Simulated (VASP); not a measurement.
## TaAu: single point with PBE

TaAu, a slab with vacuum:

```xyz
6
Lattice="2.9136 0.0000 0.0000 0.0000 2.9136 0.0000 0.0000 0.0000 25.2466" Properties=species:S:1:pos:R:3 pbc="T T T"
Ta    1.4568    1.4568    7.5000
Ta    1.4568    1.4568   11.5987
Ta    1.4568    1.4568   15.6973
Au    0.0000    0.0000    9.5493
Au    0.0000    0.0000   13.6480
Au    0.0000    0.0000   17.7466
```

The cell isn't the ideal one: the (0 0 1) slab of TaAu, cut from the database cell, not relaxed.

```json
{
 "Program": "VASP 6.6.1",
 "Task": "single point",
 "Functional": "PBE",
 "Potentials or basis": "VASP PAW PBE potentials, release 64 (Ta_pv, Au)",
 "Cutoff": "520 eV",
 "k mesh": "9 × 9 × 1",
 "Occupations": "fermi-dirac, width 0.05 eV",
 "Spin": "no spin polarisation"
}
```

| Quantity | Value |
| --- | --- |
| Largest force | 0.711 eV/Å |
| Band gap on the k mesh | none (metal or under the smearing width) |
| Work function of the upper face | 4.43 eV |
| Work function of the lower face | 4.93 eV |

Forces in eV/Å, atoms in the order of the input:
```
Ta   0.000  0.000 -0.112
Ta   0.000  0.000 -0.043
Ta   0.000  0.000  0.711
Au   0.000  0.000 -0.024
Au   0.000  0.000 -0.024
Au   0.000  0.000 -0.509
```

Levels at points of the mesh, in eV from the Fermi level:
```tsv
k point	band 30	band 31	band 32	band 33	band 34	band 35	band 36	band 37
(0.00, 0.00, 0.00)	-2.28	-2.03	-1.79	-1.16	-0.25	0.37	0.89	1.28
```

Run time: 3.5 min on 1 thread of AMD EPYC 9R45 96-Core Processor (Zen 5), with other jobs on the host, peak memory 0.35 GiB.

Spin-orbit coupling is left out, which matters for the levels of Au, Ta.
